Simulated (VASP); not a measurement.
# NbZn3 (Pm-3m) in VASP: single point with r2SCAN

Aim: the single point of NbZn3 with r2SCAN.

Everything below comes from runs of VASP 6.6.1. Logs are shortened: lines on timing, memory, paths and dates and some standing lists are left out, and cuts for length are marked.

## 1. The cell of the first run

The structure is cubic, space group Pm-3m (No. 221). The conventional cell has a = 3.901 Å, b = 3.901 Å, c = 3.901 Å, α = 90.00°, β = 90.00°, γ = 90.00°. Within 3.6 Å of Nb (site symmetry m-3m) lie 12 Zn at 2.76 Å. Within 3.6 Å of Zn (site symmetry 4/mmm) lie 4 Nb at 2.76 Å and 8 Zn at 2.76 Å.

## 2. Single point, r2SCAN

File POSCAR:

```
NbZn3
1.0
    3.9012745125      0.0000000000      0.0000000000
    0.0000000000      3.9012745125      0.0000000000
    0.0000000000      0.0000000000      3.9012745125
Nb Zn
1 3
Direct
    0.0000000000      0.0000000000      0.0000000000
    0.5000000000      0.0000000000      0.5000000000
    0.0000000000      0.5000000000      0.5000000000
    0.5000000000      0.5000000000      0.0000000000
```

File INCAR.step1:

```
PREC     = Accurate       # precision mode
ENCUT    = 520            # plane-wave cutoff, eV
ISMEAR   = 0              # smearing method
SIGMA    = 0.1            # smearing width, eV
LREAL    = F              # projectors in reciprocal space
LASPH    = T              # aspherical terms in the spheres
NELM     = 100            # most SCF steps
NBANDS   = 32             # bands
GGA      = PE             # functional
ALGO     = Normal         # electronic algorithm
EDIFF    = 1E-4           # SCF threshold, eV
LWAVE    = T              # write WAVECAR
LCHARG   = F              # write CHGCAR
```

File INCAR.step2:

```
PREC     = Accurate       # precision mode
ENCUT    = 520            # plane-wave cutoff, eV
EDIFF    = 1E-7           # SCF threshold, eV
ISMEAR   = 0              # smearing method
SIGMA    = 0.1            # smearing width, eV
LREAL    = F              # projectors in reciprocal space
LASPH    = T              # aspherical terms in the spheres
NELM     = 100            # most SCF steps
ALGO     = Normal         # electronic algorithm
ISIF     = 2              # what is computed and relaxed
LWAVE    = F              # write WAVECAR
LCHARG   = F              # write CHGCAR
METAGGA  = R2SCAN         # meta-GGA
LMIXTAU  = T            
NBANDS   = 32             # bands
ISTART   = 1
```

File KPOINTS:

```
regular mesh
0
Gamma
  12 12 12
```

Potentials or basis: VASP PAW PBE potentials, release 64 (Nb_sv, Zn).

Command:

```sh
$ cat potpaw_PBE.64/Nb_sv/POTCAR potpaw_PBE.64/Zn/POTCAR > POTCAR
$ cp INCAR.step1 INCAR
$ mpirun -np 1 vasp_std > vasp.out
$ cp INCAR.step2 INCAR
$ mpirun -np 1 vasp_std > vasp.out
```

OUTCAR:

```text
PREC = Accurate
   ENCUT = 520
   EDIFF = 1E-7
   ISMEAR = 0
   LREAL = F
   LASPH = T
   NELM = 100
   ISIF = 2
   METAGGA = R2SCAN
   ISTART = 1

 ion  position               nearest neighbor table
   1  0.000  0.000  0.000-   2 2.76   3 2.76   4 2.76   2 2.76   3 2.76   3 2.76   4 2.76   3 2.76
                             2 2.76   4 2.76   2 2.76   4 2.76
   2  0.500  0.000  0.500-   1 2.76   3 2.76   4 2.76   1 2.76   4 2.76   3 2.76   4 2.76   4 2.76
                             1 2.76   3 2.76   1 2.76   3 2.76
   3  0.000  0.500  0.500-   1 2.76   2 2.76   4 2.76   1 2.76   4 2.76   1 2.76   2 2.76   1 2.76
                             2 2.76   4 2.76   4 2.76   2 2.76
   4  0.500  0.500  0.000-   1 2.76   2 2.76   3 2.76   2 2.76   3 2.76   1 2.76   2 2.76   2 2.76
                             1 2.76   3 2.76   3 2.76   1 2.76

  LATTYP: Found a simple cubic cell.
 ALAT       =     3.9012745125

  Lattice vectors:

 A1 = (   3.9012745125,   0.0000000000,   0.0000000000)
 A2 = (   0.0000000000,   3.9012745125,   0.0000000000)
 A3 = (   0.0000000000,   0.0000000000,   3.9012745125)

Analysis of symmetry for initial positions (statically):
=====================================================================
 Subroutine PRICEL returns:
 Original cell was already a primitive cell.

 Routine SETGRP: Setting up the symmetry group for a
 simple cubic supercell.

 Subroutine GETGRP returns: Found 48 space group operations
 (whereof 48 operations were pure point group operations)
 out of a pool of 48 trial point group operations.

The static configuration has the point symmetry O_h .

Analysis of symmetry for dynamics (positions and initial velocities):
=====================================================================
 Subroutine PRICEL returns:
 Original cell was already a primitive cell.

 Routine SETGRP: Setting up the symmetry group for a
 simple cubic supercell.

 Subroutine GETGRP returns: Found 48 space group operations
 (whereof 48 operations were pure point group operations)
 out of a pool of 48 trial point group operations.

The dynamic configuration has the point symmetry O_h .

 Subroutine INISYM returns: Found 48 space group operations
 (whereof 48 operations are pure point group operations),
 and found     1 'primitive' translations

[... 97 lines left out ...]
   NELM   =    100;   NELMIN=  2; NELMDL=  0     # of ELM steps
   EDIFF  = 0.1E-06   stopping-criterion for ELM
   LREAL  =      F    real-space projection
   EDIFFG = 0.1E-05   stopping-criterion for IOM
   NSW    =      0    number of steps for IOM
   IBRION =     -1    ionic relax: 0-MD 1-quasi-New 2-CG
   NFREE  =      0    steps in history (QN), initial steepest desc. (CG)
   ISIF   =      2    stress and relaxation
   ISYM   =      2    0-nonsym 1-usesym 2-fastsym
   POTIM  = 0.5000    time-step for ionic-motion
   TEBEG  =    0.0;   TEEND  =   0.0 temperature during run
   PSTRESS=    0.0 pullay stress
   NELECT =      49.0000    total number of electrons
   NUPDOWN=      -1.0000    fix difference up-down
   EMIN   =  10.00;   EMAX   =-10.00  energy-range for DOS
   EFERMI =   0.00;   METHOD = LEGACY
   ISMEAR =     0;   SIGMA  =   0.10  broadening in eV -4-tet -1-fermi 0-gaus
   EFERMI_NEDOS =   21; number of points for ismear=-14 and -15
   IALGO  =     38    algorithm
   IMIX   =      4    mixing-type and parameters
     AMIX     =   0.40;   BMIX     =  1.00
     AMIX_MAG =   1.60;   BMIX_MAG =  1.00
  volume/ion in A,a.u.               =      14.84       100.17
  Fermi-wavevector in a.u.,A,eV,Ry     =   1.535561  2.901789 32.081816  2.357947
  Thomas-Fermi vector in A             =   2.642332
   LORBIT       =      0    0 simple, 1 ext, 2 COOP (PROOUT), +10 PAW based schemes
   METAGGA = R2SCAN    functional components
   LHFCALC =     F    Hartree Fock is set to
   AEXX    =    0.0000 exact exchange contribution
   IVDW    =     0    specifies the selected vdW correction
   LEPSILON=     F    determine dielectric tensor
   LRPA    =     F    only Hartree local field effects (RPA)
 non-spin polarized calculation
 Gauss-broadening in eV      SIGMA  =   0.10
  energy-cutoff  :      520.00
  volume of cell :       59.38
 maximum number of plane-waves:      1628
 NGX is ok and might be reduce to    30
   NGX = 15   NGY = 15   NGZ = 15

 number of electron      48.9999905 magnetization

 Free energy of the ion-electron system (eV)
  ---------------------------------------------------
  ext. energy  EPLUGINS =         0.00000000
  ---------------------------------------------------
  free energy    TOTEN  =       -52.34453434 eV

  energy without entropy =      -52.33889256  energy(sigma->0) =      -52.34171345

 E-fermi :   5.3837     XC(G=0): -13.3470

 val. band max:        5.3536205482   @ k =   0.5000   0.3333   0.0000
 cond. band min:       5.3880331898   @ k =   0.1667   0.0833   0.0833
 fundamental gap:      0.0344126416
 Fermi energy:         5.3836620137

 k-point     1 :       0.0000    0.0000    0.0000
  band No.  band energies     occupation
      1     -51.0360      2.00000
      2     -26.3999      2.00000
      3     -26.3999      2.00000
      4     -26.3999      2.00000
      5      -4.3737      2.00000
      6      -2.5153      2.00000
[... 829 lines left out ...]
     31      13.3147      0.00000
     32      13.6176      0.00000

 [... further k-points ...]

------------------------ aborting loop because EDIFF is reached ----------------------------------------

  FORCE on cell =-STRESS in cart. coord.  units (eV):
  Direction    XX          YY          ZZ          XY          YZ          ZX
  --------------------------------------------------------------------------------------
  -------------------------------------------------------------------------------------
  Total        0.0982694      0.0982694      0.0982694     -0.0000000      0.0000000     -0.0000000
  in kB        2.6516078      2.6516078      2.6516078     -0.0000000      0.0000000     -0.0000000
  external PRESSURE =       2.6516078 kB  Pullay stress =       0.0000000 kB

 VOLUME and BASIS-vectors are now :
 -----------------------------------------------------------------------------
  energy-cutoff  :      520.00
  volume of cell :       59.38
      direct lattice vectors                 reciprocal lattice vectors
     3.901274513  0.000000000  0.000000000     0.256326489  0.000000000  0.000000000
     0.000000000  3.901274513  0.000000000     0.000000000  0.256326489  0.000000000
     0.000000000  0.000000000  3.901274513     0.000000000  0.000000000  0.256326489

 POSITION                                       TOTAL-FORCE (eV/Angst)
 -----------------------------------------------------------------------------------
      0.00000      0.00000      0.00000         0.000000      0.000000      0.000000
      1.95064      0.00000      1.95064         0.000000      0.000000      0.000000
      0.00000      1.95064      1.95064         0.000000      0.000000      0.000000
      1.95064      1.95064      0.00000         0.000000      0.000000      0.000000
 -----------------------------------------------------------------------------------
    total drift:                                0.000000      0.000000     -0.000000

  FREE ENERGIE OF THE ION-ELECTRON SYSTEM (eV)
  ---------------------------------------------------
  free  energy   TOTEN  =       -52.3445343444 eV

  energy  without entropy=      -52.3388925638  energy(sigma->0) =      -52.34171345
```

OUTCAR.step1:

```text
PREC = Accurate
   ENCUT = 520
   ISMEAR = 0
   LREAL = F
[... 1073 lines left out ...]
      0.00000      0.00000      0.00000         0.000000      0.000000      0.000000
      1.95064      0.00000      1.95064         0.000000      0.000000      0.000000
      0.00000      1.95064      1.95064         0.000000      0.000000      0.000000
      1.95064      1.95064      0.00000         0.000000      0.000000      0.000000
 -----------------------------------------------------------------------------------
    total drift:                                0.000000      0.000000     -0.000000

  FREE ENERGIE OF THE ION-ELECTRON SYSTEM (eV)
  ---------------------------------------------------
  free  energy   TOTEN  =       -14.1508211518 eV

  energy  without entropy=      -14.1449439316  energy(sigma->0) =      -14.14788254
```

Run time: 6.2 min. Hardware: 1 thread of Intel Xeon Platinum 8488C (Sapphire Rapids), shared host; peak memory 0.27 GiB.

What came out:

- Free energy: -52.3445 eV
- Pressure: 0.3 GPa
- Band gap on the k mesh: zero (an odd number of electrons rules out a gap without spin polarisation)

Levels at points of the mesh, in eV from the Fermi level:
```csv
k point,band 20,band 21,band 22,band 23,band 24,band 25,band 26,band 27,band 28,band 29
"(0.00, 0.00, 0.00)",-6.46,-1.36,-1.36,0.41,0.41,0.41,1.60,1.60,1.60,6.40
"(0.50, 0.00, 0.00)",-6.44,-6.39,-1.13,-1.13,-1.12,1.59,1.95,3.74,4.70,4.70
"(0.50, 0.50, 0.00)",-5.98,-3.63,-3.51,-3.51,-0.38,-0.38,2.03,2.81,2.95,5.67
"(0.50, 0.50, 0.50)",-2.99,-2.99,-2.99,-2.52,-1.18,-1.18,-1.18,2.40,2.40,5.03
```

Caveat: the PAW data sets were made with another functional, which shifts forces and pressure a little.

The gap in the log of VASP goes by the Fermi energy; the results here count the filled bands.